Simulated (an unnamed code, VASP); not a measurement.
## Li3Rh in VASP and in the unnamed code

```
Li Rh
1.0
     0.00000    2.98141    2.98141
     2.98141    0.00000    2.98141
     2.98141    2.98141    0.00000
Li Rh
3 1
Cartesian
  1.4907 1.4907 1.4907
  4.4721 4.4721 4.4721
  2.9814 2.9814 2.9814
  0.0000 0.0000 0.0000
```

Alike in both runs: task single point; functional r2SCAN; k mesh 7 × 7 × 7; occupations methfessel-paxton of order 1, width 0.5 eV; no spin polarisation.

|  | VASP | unnamed code |
| --- | --- | --- |
| version | VASP 6.6.1 | unnamed code |
| potentials or method | VASP PAW PBE potentials, release 64 (Li_sv, Rh_pv) | plane waves, PAW |
| plane-wave cutoff (eV) | 830 | 500 |
| valence electrons in the cell | 24 | 26 |

The unnamed code gave:

* pressure (GPa): 0.0

Question: Estimate VASP's values.

Answer: Pressure (GPa): 0.1.

VASP's potentials were made for PBE, not for r2SCAN. VASP's potentials hold 24 valence electrons a cell and the unnamed code's 26, so a difference there can come from the potentials and not from the codes.
